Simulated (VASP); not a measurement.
# NaScSe2 in VASP: single point with PBE

Aim: the single point of NaScSe2 with PBE.

All numbers are computed with VASP 6.6.1; they aren't measurements. Logs are shortened: lines on timing, memory, paths and dates and some standing lists are left out, and cuts for length are marked.

## 1. The cell of the first run

The cell holds a slab with vacuum, 8 atoms: a = 3.940 Å, b = 3.940 Å, c = 27.408 Å, α = 90.00°, β = 90.00°, γ = 120.00°.

## 2. Single point, PBE ((0 0 1) slab, atoms relaxed)

Input file INCAR:

```
SYSTEM = NaScSe2
PREC = Accurate
ENCUT = 520
EDIFF = 1E-6
ISMEAR = 0
SIGMA = 0.05
LREAL = .FALSE.
LASPH = .TRUE.
NELM = 100
ALGO = Fast
ISIF = 2
LWAVE = .FALSE.
LCHARG = .FALSE.
LDIPOL = .TRUE.
IDIPOL = 3
DIPOL = 0.5 0.5 0.496
GGA = PE
NBANDS = 40
```

Input file KPOINTS:

```
regular mesh
0
G
  9 9 1
  0 0 0
```

Input file POSCAR:

```
NaScSe2
1.0
    3.9397089951      0.0000000000      0.0000000000
   -1.9698544976      3.4118880733      0.0000000000
    0.0000000000      0.0000000000     27.4081353484
Sc Se Na
2 4 2
Direct
    0.3333333333      0.6666666667      0.2768868577
    0.0000000000      0.0000000000      0.5262878990
    0.0000000000      0.0000000000      0.3224533224
    0.3333333333      0.6666666667      0.4684873639
    0.6666666667      0.3333333333      0.5791216744
    0.0000000000      0.0000000000      0.7304590116
    0.6666666667      0.3333333333      0.4041066763
    0.3333333333      0.6666666667      0.6596006328
```

Potentials or basis: VASP PAW PBE potentials, release 64 (Sc_sv, Se, Na_pv).

Run with:

```console
cat potpaw_PBE.64/Sc_sv/POTCAR potpaw_PBE.64/Se/POTCAR potpaw_PBE.64/Na_pv/POTCAR > POTCAR
mpirun -np 1 vasp_std > vasp.out
```

OUTCAR:

```text
SYSTEM = NaScSe2
   PREC = Accurate
   ENCUT = 520
   EDIFF = 1E-6
   ISMEAR = 0
   LREAL = .FALSE.
   LASPH = .TRUE.
   NELM = 100
   ISIF = 2
   GGA = PE

 ion  position               nearest neighbor table
   1  0.333  0.667  0.277-   3 2.59   3 2.59   3 2.59
   2  0.000  0.000  0.526-   5 2.70   5 2.70   5 2.70   4 2.77   4 2.77   4 2.77
   3  0.000  0.000  0.322-   1 2.59   1 2.59   1 2.59
   4  0.333  0.667  0.468-   2 2.77   2 2.77   2 2.77
   5  0.667  0.333  0.579-   2 2.70   2 2.70   2 2.70
   6  0.000  0.000  0.730-
   7  0.667  0.333  0.404-
   8  0.333  0.667  0.660-

  LATTYP: Found a hexagonal cell.
 ALAT       =     3.9397089951
 C/A-ratio  =     6.9568933600

  Lattice vectors:

 A1 = (   3.9397089951,   0.0000000000,   0.0000000000)
 A2 = (  -1.9698544976,   3.4118880733,   0.0000000000)
 A3 = (   0.0000000000,   0.0000000000,  27.4081353484)

Analysis of symmetry for initial positions (statically):
=====================================================================
 Subroutine PRICEL returns:
 Original cell was already a primitive cell.

 Routine SETGRP: Setting up the symmetry group for a
 hexagonal supercell.

 Subroutine GETGRP returns: Found  6 space group operations
 (whereof  6 operations were pure point group operations)
 out of a pool of 24 trial point group operations.

The static configuration has the point symmetry C_3v.

Analysis of symmetry for dynamics (positions and initial velocities):
=====================================================================
 Subroutine PRICEL returns:
 Original cell was already a primitive cell.

 Routine SETGRP: Setting up the symmetry group for a
 hexagonal supercell.

 Subroutine GETGRP returns: Found  6 space group operations
 (whereof  6 operations were pure point group operations)
 out of a pool of 24 trial point group operations.

The dynamic configuration has the point symmetry C_3v.

 Subroutine INISYM returns: Found  6 space group operations
 (whereof  6 operations are pure point group operations),
 and found     1 'primitive' translations

----------------------------------------------------------------------------------------

                                     Primitive cell

  volume of cell :     368.4159

  direct lattice vectors                    reciprocal lattice vectors
     3.939708995  0.000000000  0.000000000     0.253825854  0.146546425  0.000000000
    -1.969854498  3.411888073  0.000000000     0.000000000  0.293092850  0.000000000
     0.000000000  0.000000000 27.408135348     0.000000000  0.000000000  0.036485517

  length of vectors
     3.939708995  3.939708995 27.408135348     0.293092850  0.293092850  0.036485517

  position of ions in fractional coordinates (direct lattice)
     0.333333333  0.666666667  0.276886858
     0.000000000  0.000000000  0.526287899
     0.000000000  0.000000000  0.322453322
     0.333333333  0.666666667  0.468487364
     0.666666667  0.333333333  0.579121674
     0.000000000  0.000000000  0.730459012
     0.666666667  0.333333333  0.404106676
     0.333333333  0.666666667  0.659600633

  ion indices of the primitive-cell ions
   primitive index   ion index
                 1           1
                 2           2
                 3           3
                 4           4
                 5           5
                 6           6
                 7           7
                 8           8

----------------------------------------------------------------------------------------

 KPOINTS: regular mesh

Automatic generation of k-mesh.
 Grid dimensions read from file:
 generate k-points for:    9    9    1

 Generating k-lattice:

  Cartesian coordinates                     Fractional coordinates (reciprocal lattice)
     0.028202873  0.016282936  0.000000000     0.111111111  0.000000000  0.000000000
     0.000000000  0.032565872  0.000000000     0.000000000  0.111111111  0.000000000
     0.000000000  0.000000000  0.036485517     0.000000000  0.000000000  1.000000000

  Length of vectors
     0.032565872  0.032565872  0.036485517

  Shift w.r.t. Gamma in fractional coordinates (k-lattice)
     0.000000000  0.000000000  0.000000000

 Subroutine IBZKPT returns following result:
 ===========================================

 Found     12 irreducible k-points:

 Following reciprocal coordinates:
            Coordinates               Weight
  0.000000  0.000000  0.000000      1.000000
  0.111111 -0.000000  0.000000      6.000000
  0.222222 -0.000000  0.000000      6.000000
  0.333333 -0.000000  0.000000      6.000000
  0.444444 -0.000000  0.000000      6.000000
  0.111111  0.111111  0.000000      6.000000
  0.222222  0.111111  0.000000     12.000000
  0.333333  0.111111  0.000000     12.000000
  0.444444  0.111111  0.000000      6.000000
  0.222222  0.222222  0.000000      6.000000
  0.333333  0.222222  0.000000     12.000000
  0.333333  0.333333  0.000000      2.000000
   k-points           NKPTS =     12   k-points in BZ     NKDIM =     12   number of bands    NBANDS=     40
   number of dos      NEDOS =    301   number of ions     NIONS =      8
   total plane-waves  NPLWV = 189000
   dimension x,y,z NGX =    30 NGY =   30 NGZ =  210
   dimension x,y,z NGXF=    60 NGYF=   60 NGZF=  420
   ions per type =               2   4   2
   NGX,Y,Z   is equivalent  to a cutoff of  12.66, 12.66, 12.74 a.u.
   NGXF,Y,Z  is equivalent  to a cutoff of  25.32, 25.32, 25.48 a.u.
 SYSTEM =  NaScSe2
   PREC   = accura    normal or accurate (medium, high low for compatibility)
   ISTART =      0    job   : 0-new  1-cont  2-samecut
   ICHARG =      2    charge: 1-file 2-atom 10-const
   ISPIN  =      1    spin polarized calculation?
   LNONCOLLINEAR =      F non collinear calculations
   LSORBIT =      F    spin-orbit coupling
   LASPH  =      T    aspherical Exc in radial PAW
   ENCUT  =  520.0 eV  38.22 Ry    6.18 a.u.   7.33  7.33 50.96*2*pi/ulx,y,z
   NELM   =    100;   NELMIN=  2; NELMDL= -5     # of ELM steps
   EDIFF  = 0.1E-05   stopping-criterion for ELM
   LREAL  =      F    real-space projection
   EDIFFG = 0.1E-04   stopping-criterion for IOM
   NSW    =      0    number of steps for IOM
   IBRION =     -1    ionic relax: 0-MD 1-quasi-New 2-CG
   NFREE  =      0    steps in history (QN), initial steepest desc. (CG)
   ISIF   =      2    stress and relaxation
   ISYM   =      2    0-nonsym 1-usesym 2-fastsym
   POTIM  = 0.5000    time-step for ionic-motion
   TEBEG  =    0.0;   TEEND  =   0.0 temperature during run
   PSTRESS=    0.0 pullay stress
   NELECT =      60.0000    total number of electrons
   NUPDOWN=      -1.0000    fix difference up-down
   EMIN   =  10.00;   EMAX   =-10.00  energy-range for DOS
   EFERMI =   0.00;   METHOD = LEGACY
   ISMEAR =     0;   SIGMA  =   0.05  broadening in eV -4-tet -1-fermi 0-gaus
   EFERMI_NEDOS =   21; number of points for ismear=-14 and -15
   IALGO  =     68    algorithm
   IMIX   =      4    mixing-type and parameters
     AMIX     =   0.40;   BMIX     =  1.00
     AMIX_MAG =   1.60;   BMIX_MAG =  1.00
  volume/ion in A,a.u.               =      46.05       310.77
  Fermi-wavevector in a.u.,A,eV,Ry     =   0.894017  1.689447 10.874680  0.799266
  Thomas-Fermi vector in A             =   2.016168
   LORBIT       =      0    0 simple, 1 ext, 2 COOP (PROOUT), +10 PAW based schemes
   GGA     = PE    functional components
   LHFCALC =     F    Hartree Fock is set to
   AEXX    =    0.0000 exact exchange contribution
   IVDW    =     0    specifies the selected vdW correction
   LEPSILON=     F    determine dielectric tensor
   LRPA    =     F    only Hartree local field effects (RPA)
 non-spin polarized calculation
 RMM-DIIS sequential band-by-band and
 Gauss-broadening in eV      SIGMA  =   0.05
  energy-cutoff  :      520.00
  volume of cell :      368.42
 maximum number of plane-waves:     10019
 NGX is ok and might be reduce to    30
   NGX = 15   NGY = 15   NGZ =101

 number of electron      60.0000026 magnetization

 dipolmoment           0.000000      0.000000      0.233760 electrons x Angstroem

 Free energy of the ion-electron system (eV)
  ---------------------------------------------------
  ext. energy  EPLUGINS =         0.00000000
  ---------------------------------------------------
  free energy    TOTEN  =       -36.73881705 eV

  energy without entropy =      -36.72102981  energy(sigma->0) =      -36.72992343

 E-fermi :  -0.9807     XC(G=0):  -5.4077

 val. band max:       -0.9843713953   @ k =   0.4444  -0.0000   0.0000
 cond. band min:      -0.9690988146   @ k =   0.2222   0.2222   0.0000
 fundamental gap:      0.0152725807
 Fermi energy:        -0.9806503088

 k-point     1 :       0.0000    0.0000    0.0000
  band No.  band energies     occupation
      1     -51.5347      2.00000
      2     -50.9790      2.00000
      3     -30.3002      2.00000
      4     -30.0999      2.00000
      5     -30.0999      2.00000
      6     -29.5984      2.00000
[... 32 lines left out ...]
     39       2.6258      0.00000
     40       3.5054      0.00000

 k-point     2 :       0.1111   -0.0000    0.0000
  band No.  band energies     occupation
      1     -51.5343      2.00000
      2     -50.9786      2.00000
      3     -30.2990      2.00000
      4     -30.1070      2.00000
      5     -30.1015      2.00000
      6     -29.5969      2.00000
[... 419 lines left out ...]
     39       2.0182      0.00000
     40       2.2244      0.00000

 k-point    12 :       0.3333    0.3333    0.0000
  band No.  band energies     occupation
      1     -51.5303      2.00000
      2     -50.9748      2.00000
      3     -30.2878      2.00000
      4     -30.1498      2.00000
      5     -30.1338      2.00000
      6     -29.5964      2.00000
[... 32 lines left out ...]
     39       2.0470      0.00000
     40       2.3158      0.00000

------------------------ aborting loop because EDIFF is reached ----------------------------------------

 vacuum level on the upper side and lower side of the slab       (xc-potential included)         1.381        -1.793

  FORCE on cell =-STRESS in cart. coord.  units (eV):
  Direction    XX          YY          ZZ          XY          YZ          ZX
  --------------------------------------------------------------------------------------
  -------------------------------------------------------------------------------------
  Total       -1.4649263     -1.4649263      0.1479222      0.0000000      0.0000000      0.0000000
  in kB       -6.3707116     -6.3707116      0.6432880      0.0000000      0.0000000      0.0000000
  external PRESSURE =      -4.0327117 kB  Pullay stress =       0.0000000 kB

 VOLUME and BASIS-vectors are now :
 -----------------------------------------------------------------------------
  energy-cutoff  :      520.00
  volume of cell :      368.42
      direct lattice vectors                 reciprocal lattice vectors
     3.939708995  0.000000000  0.000000000     0.253825854  0.146546425  0.000000000
    -1.969854498  3.411888073  0.000000000     0.000000000  0.293092850  0.000000000
     0.000000000  0.000000000 27.408135348     0.000000000  0.000000000  0.036485517

 POSITION                                       TOTAL-FORCE (eV/Angst)
 -----------------------------------------------------------------------------------
     -0.00000      2.27459      7.58895        -0.000000      0.000000     -0.024714
      0.00000      0.00000     14.42457         0.000000      0.000000     -0.013222
      0.00000      0.00000      8.83784         0.000000     -0.000000      0.022698
     -0.00000      2.27459     12.84037         0.000000     -0.000000     -0.034703
      1.96985      1.13730     15.87265         0.000000      0.000000      0.041891
      0.00000      0.00000     20.02052         0.000000      0.000000     -0.006600
      1.96985      1.13730     11.07581         0.000000     -0.000000      0.001336
     -0.00000      2.27459     18.07842         0.000000      0.000000      0.013314
 -----------------------------------------------------------------------------------
    total drift:                               -0.000000     -0.000000     -0.000297

  FREE ENERGIE OF THE ION-ELECTRON SYSTEM (eV)
  ---------------------------------------------------
  free  energy   TOTEN  =       -36.7388170481 eV

  energy  without entropy=      -36.7210298061  energy(sigma->0) =      -36.72992343

 vacuum level on the upper side and lower side of the slab         5.849         2.643
```

Wall time 12 min (1 thread of AMD EPYC 7R43 (Zen 3), shared host); peak memory 0.5 GiB.

What came out:

| Quantity | Value |
| --- | --- |
| Free energy | -36.7388 eV |
| Largest force | 0.042 eV/Å |
| Band gap on the k mesh | none (metal or under the smearing width) |

Forces in eV/Å, atoms in the order of the input:
```
Sc   0.000  0.000 -0.025
Sc   0.000  0.000 -0.013
Se   0.000  0.000  0.023
Se   0.000  0.000 -0.035
Se   0.000  0.000  0.042
Se   0.000  0.000 -0.007
Na   0.000  0.000  0.001
Na   0.000  0.000  0.013
```

Levels at points of the mesh, in eV from the Fermi level:
```
           k point  band 27  band 28  band 29  band 30  band 31  band 32  band 33  band 34
(0.00, 0.00, 0.00)    -0.52    -0.52    -0.41     0.78     0.78     0.90     0.90     1.38
```
